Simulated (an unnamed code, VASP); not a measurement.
# Cross-check of Sn between VASP and the unnamed code

Wanted: the spread between two codes on one cell, functional and k mesh. Of the first pair: The structure shown is the start of the unnamed-code relaxation below; VASP solves that cell, so the two are compared at the walk's first step.

Calculated with the unnamed code; plane waves, with VASP 6.6.1 beside it; LDA.

**1. Set-up**

The structure is orthorhombic, space group Imma (No. 74). The conventional cell has a = 4.566 Å, b = 4.760 Å, c = 6.381 Å, α = 90.00°, β = 90.00°, γ = 90.00°. Nearest to Sn lie 4 Sn at 2.81 to 2.85 Å.

Structure file:

```cif
data_structure
_symmetry_space_group_name_H-M 'P 1'
_symmetry_Int_Tables_number 1
_cell_length_a 4.5887
_cell_length_b 4.5887
_cell_length_c 4.7595
_cell_angle_alpha 58.761
_cell_angle_beta 58.761
_cell_angle_gamma 59.679
_cell_volume 69.34
loop_
_atom_site_label
_atom_site_type_symbol
_atom_site_fract_x
_atom_site_fract_y
_atom_site_fract_z
_atom_site_occupancy
Sn1 Sn 0.50282 0.50282 0.49728 1
Sn2 Sn 0.74718 0.74718 0.75272 1
```

**2. The unnamed code: relaxation, LDA**

The unnamed code runs on its PAW soft_1 files.

The two programs are compared at the cell with which this relaxation starts, whose forces are those of its first step.

input.yaml reads:

```yaml
crystal:
  lattice:
    - [0.0682834762, 3.2972210992, 3.1905775009]
    - [3.2972210992, 0.0682834762, 3.1905775009]
    - [3.3655045753, 3.3655045753, 0.0]
  atoms:
    - { symbol: Sn, position: [0.5028245442, 0.5028245442, 0.4972757556] }
    - { symbol: Sn, position: [0.7471754558, 0.7471754558, 0.7527242444] }
  conventional_axes: [[0, 0, 1], [1, -1, 0], [1, 1, -1]]
kpoints:
  mp_grid: { grid: [12, 12, 12], shift: [0.5, 0.5, 0.5] }
hamiltonian:
  xc: lda
  pseudopotentials: { kind: paw, paw: { folder: soft_1 }, xc_functional: pbe }
scf:
  occupations: { method: gaussian, width: 0.015 }
output:
  forces: true
  stress: true
  eigenvalues: true
relax:
  adjacent_minimum: "off"
  f_tol: 0.001
  max_steps: 60
  cell: { stress_tol: 0.01, fix: [a, angles] }
```

Command:

```
$ dft run input.yaml --threads 4 --pin off --max-ram 10240MiB --backend cpu --events-out ev --progress --plain --runs-dir out
```

Numbers of over 12 decimals in the logs are rounded to 6 here.

The log of the run:

```text
Engine: dft, aarch64-unknown-linux-gnu
Pseudopotentials: kind: paw
Pseudopotential: Sn, paw, valence charge 14, recommended cutoff 420 eV (normal), soft_1/Sn.paw
Functional definition: SPW92
  exchange = slater_x
  correlation = pw_c
Crystal: 2 atoms, lattice volume = 69.344 Å³
Basis set: ecut = 420 eV, 1359 PW (Γ)
Bands: 18, of which v1, the nominal top of the filled ones, is band 14 counted from 1 (13 counted from 0)
Symmetry: 4 space group operations
Space group: C2/m (ITA 12), of the structure as read, at distance tolerance 4.1e-5 Å
k-points: 468 of 1728
Non-local potential: Sn, projectors of the file, l = 0: 2, l = 1: 2, l = 2: 2, l = 3: 1
PAW form: soft (Blöchl's): semilocal exchange-correlation on the pseudo side does not see the compensation charge
PAW frozen core: Sn, regenerated for the run's functional, and the local potential with it (the file was generated under x = pbe(κ = 0.804, μ = 0.219515), c = pbe(β = 0.066725))
PAW one-centre angular grid: Sn, 590 points (default); XC on 64 Gauss nodes
Initial density: superposition of atomic densities (chi_scale 0.1, normalization cell)
Initial wavefunctions: pseudopotential atomic-orbital guess
Functional: x = slater, c = lda
SCF iter   1: F=—  HF=-11759.254977 eV  |F-HF|=—  |Δ(HF+E_count)|=         —  Δρ=2.19e-2  dr2=3.78e-1  ethr=3.10e-3  ⟨swp⟩=6.0  Hψ=45636  notcnv=0
preconditioner: auto → none  [insulator: Δε(μ)=0.034 eV  Ē_g=19.873 eV  σ=0.015 eV  W_gap=0.56  n_scr=14 (ndim 8)  ℏωp=23.6 eV  f_vac=0.007  D(μ)=0.27/eV (n_scr^D=0)  ε∞_Penn≈2.4]
SCF iter   2: F=—  HF=-11759.142841 eV  |F-HF|=—  |Δ(HF+E_count)|=   1.12e-1  Δρ=9.06e-3  dr2=5.97e-2  ethr=1.35e-3  ⟨swp⟩=2.0  Hψ=14033  notcnv=0
SCF iter   3: F=—  HF=-11759.128938 eV  |F-HF|=—  |Δ(HF+E_count)|=   1.39e-2  Δρ=1.11e-3  dr2=6.21e-4  ethr=2.13e-4  ⟨swp⟩=2.0  Hψ=12174  notcnv=0
SCF iter   4: F=—  HF=-11759.129011 eV  |F-HF|=—  |Δ(HF+E_count)|=   7.30e-5  Δρ=4.78e-4  dr2=6.30e-5  ethr=2.22e-6  ⟨swp⟩=2.0  Hψ=16839  notcnv=0
SCF iter   5: F=—  HF=-11759.129006 eV  |F-HF|=—  |Δ(HF+E_count)|=   5.21e-6  Δρ=9.80e-5  dr2=2.81e-6  ethr=2.25e-7  ⟨swp⟩=2.2  Hψ=13988  notcnv=0
SCF iter   6: F=—  HF=-11759.129006 eV  |F-HF|=—  |Δ(HF+E_count)|=   3.27e-7  Δρ=1.36e-5  dr2=1.19e-7  ethr=1.00e-8  ⟨swp⟩=2.5  Hψ=15090  notcnv=0
SCF iter   7: F=-11759.129006 eV  HF=-11759.129006 eV  |F-HF|=7.16e-9  |Δ(HF+E_count)|=   2.92e-8  Δρ=4.85e-6  dr2=1.03e-8  ethr=3.57e-10  ⟨swp⟩=5.5  Hψ=32686  notcnv=0
SCF 1 converged in 7 iterations: F = -11759.129006 eV  dr2 = 1.03e-8
  greatest PAW one-centre occupation: 0.992 electrons in one spin orbital (limit 2), on the Sn atom at site 1 (counted from 0), in its partial waves of l = 2
relax step   1: F+E_penalty+E_count = -11759.12900614 eV  Δ(F+E_penalty+E_count) = +0.000e0 eV  max|allowed force component| = 7.625e-2 eV/Å  Δτ_max = 0.0000 Å  P = -0.946 GPa  Ω = 69.344 Å³  fix = [a, alpha, beta, gamma]  reactions: a -2.552 GPa; beta -0.020 GPa/rad  (7 SCF iters, dr2 threshold 1.00e-7 eV, accepted)
[...]
relax step   2: F+E_penalty+E_count = -11759.12881761 eV  Δ(F+E_penalty+E_count) = +1.885e-4 eV  max|allowed force component| = 1.177e-1 eV/Å  Δτ_max = 0.0154 Å  P = -0.656 GPa  Ω = 68.787 Å³  energy of the carried Pulay correction = +2.495e-5 eV  fix = [a, alpha, beta, gamma]  (5 SCF iters, dr2 threshold 2.00e-7 eV, rejected (line search))
[...]
relax step   3: F+E_penalty+E_count = -11759.12974677 eV  Δ(F+E_penalty+E_count) = -7.406e-4 eV  max|allowed force component| = 6.570e-3 eV/Å  Δτ_max = 0.0055 Å  P = -0.825 GPa  Ω = 69.109 Å³  energy of the carried Pulay correction = +1.049e-5 eV  fix = [a, alpha, beta, gamma]  reactions: a -2.289 GPa; beta -0.016 GPa/rad  (10 SCF iters, accepted)
[...]
relax step   4: F+E_penalty+E_count = -11759.12985434 eV  Δ(F+E_penalty+E_count) = -1.076e-4 eV  max|allowed force component| = 2.851e-3 eV/Å  Δτ_max = 0.0008 Å  P = -0.740 GPa  Ω = 68.961 Å³  energy of the carried Pulay correction = +1.714e-5 eV  fix = [a, alpha, beta, gamma]  reactions: a -2.188 GPa; beta -0.009 GPa/rad  (3 SCF iters, dr2 threshold 6.26e-8 eV, accepted)
[...]
relax step   5: F+E_penalty+E_count = -11759.12985932 eV  Δ(F+E_penalty+E_count) = -4.987e-6 eV  max|allowed force component| = 4.207e-4 eV/Å  Δτ_max = 0.0004 Å  P = -0.727 GPa  Ω = 68.940 Å³  energy of the carried Pulay correction = +1.806e-5 eV  fix = [a, alpha, beta, gamma]  reactions: a -2.179 GPa; beta -0.007 GPa/rad  (4 SCF iters, dr2 threshold 1.94e-9 eV, accepted)
[...]
relax step   6: F+E_penalty+E_count = -11759.12984195 eV  Δ(F+E_penalty+E_count) = +1.737e-5 eV  max|allowed force component| = 4.200e-4 eV/Å  Δτ_max = 0.0000 Å  P = -0.728 GPa  Ω = 68.940 Å³  fix = [a, alpha, beta, gamma]  reactions: a -2.180 GPa; beta -0.007 GPa/rad  stress off target by 3.63e-3 GPa on what of the cell is left free  SCF on the basis re-selected at this cell (its energy is not comparable with the rows above)  (4 SCF iters)
basis re-selected at this cell: Δ(F+E_penalty+E_count) = +1.737e-5 eV, ΔP = -0.000 GPa vs the last step (what re-selecting the basis moved, of the pressure what is left beyond the Pulay correction that the steps carried, after the strain that the cell walked since its last selection, with what the two solves' SCF thresholds leave and, on support functions, any second-order correction that the steps lacked; it is no m [...]
SCF converged after 4 iterations
Free energy (F): -11759.129842 eV
Harris-Foulkes:  -11759.129842 eV  (|F-HF|=9.09e-12)
Internal energy: -11759.129826 eV  (E = F + TS)
E sigma→0 (E₀):  -11759.129834 eV
Entropy (-TS):   -0.000016 eV (-0.008 meV/atom)
Fermi energy:    7.429411 eV
--- Per-component energies (eV) ---
  E_band       = -257.296655
  E_kinetic    = 338.799447
  E_local      = -2638.843722  (includes V_loc(G=0)·N_el)
  E_nonlocal   = 298.929113
  E_hartree    = 1278.920527
  E_xc         = -249.855132
  E_vxc        = -162.103548  (∫ρ·V_xc dr)
  E_paw        = -8451.246214  (= ΣΔE_a)
  E_vpaw       = -651.919518  (= ΣTr[D̂ρ^β])
  E_aug_tail   = 0.000545  (compensation charges beyond the density's cutoff)
  E_ewald      = -2336.684171
  E_core_change = 0.849782  (= ΣΔE_core)
  E_smearing   = -0.000016  (= −TS)
  E_closure    = -0.000000  (closes the sum)
  Σ components = -11759.129842   (vs F -11759.129842, Δ=0.00e0)
--- Forces (eV/Å), atoms counted from 1 ---
  atom   1  Sn    -0.00001860    -0.00001860     0.00042001
  atom   2  Sn     0.00001860     0.00001860    -0.00042001
  max |Σ_I F_I| component: 0.00e0 eV/Å
--- Stress (GPa, compression-positive) ---
       -1.091592      -1.087964       0.005192
       -1.087964      -1.091592       0.005192
        0.005192       0.005192       0.000590
  P = ⅓ Tr σ = -0.7275 GPa (-7.275 kbar)
--- Band table (eV; the first three rows and the last of 468) ---
  k-point 0: bands = [... 10 lower, -3.1504, 6.1866, 7.4206, 7.5660, 7.6994, 9.5468, 9.6208, 9.8115]
  k-point 1: bands = [... 10 lower, -3.0677, 5.3332, 7.1719, 7.4843, 8.0974, 9.8967, 9.9008, 9.9383]
  k-point 2: bands = [... 10 lower, -2.8597, 4.1921, 6.7774, 7.2001, 8.1980, 10.2064, 10.3249, 10.8212]
  k-point 467: bands = [... 10 lower, -1.5753, 1.0919, 5.7228, 6.3743, 8.1266, 10.5820, 10.9541, 13.3379]
--- Relaxed structure (5 steps of the walk, 4 accepted, 1 SCFs on fresh bases) ---
  F+E_penalty+E_count = -11759.12984195 eV   max|allowed force component| = 4.200e-4 eV/Å   (the final SCF, on the basis selected at the relaxed cell)
  cell:  # Å, volume = 68.9404 Å³
    - [0.068146, 3.297358, 3.171734]
    - [3.297358, 0.068146, 3.171734]
    - [3.3655045753, 3.3655045753, -3.1148271659050497e-13]
  atoms:
    - { symbol: Sn, position: [0.503749, 0.503749, 0.496291] }
    - { symbol: Sn, position: [0.746251, 0.746251, 0.753709] }
```

Elapsed: 39 s, on 4 threads of Arm Neoverse V2, shared host; peak memory 0.74 GiB.

The column dr2 measures how far the density is from self-consistency, as an energy; F and HF (Harris–Foulkes) agree once it is small.

(Part 1 of 3 ends here.)

[Lines on the potential files, build, host, timing and source positions are cut from VASP's logs without a mark.]

[Logs are printed without paths, hosts, clocks, repeated set-up lines and the standing remarks that a program may print on its own settings, such as how far it seeks lower states.]

[Hosts, paths, dates, database ids (printed as entryN), source tags and the programs' standing remarks are cut or masked in the printed files.]

[VASP runs that did not converge can be left out without a line of their own.]
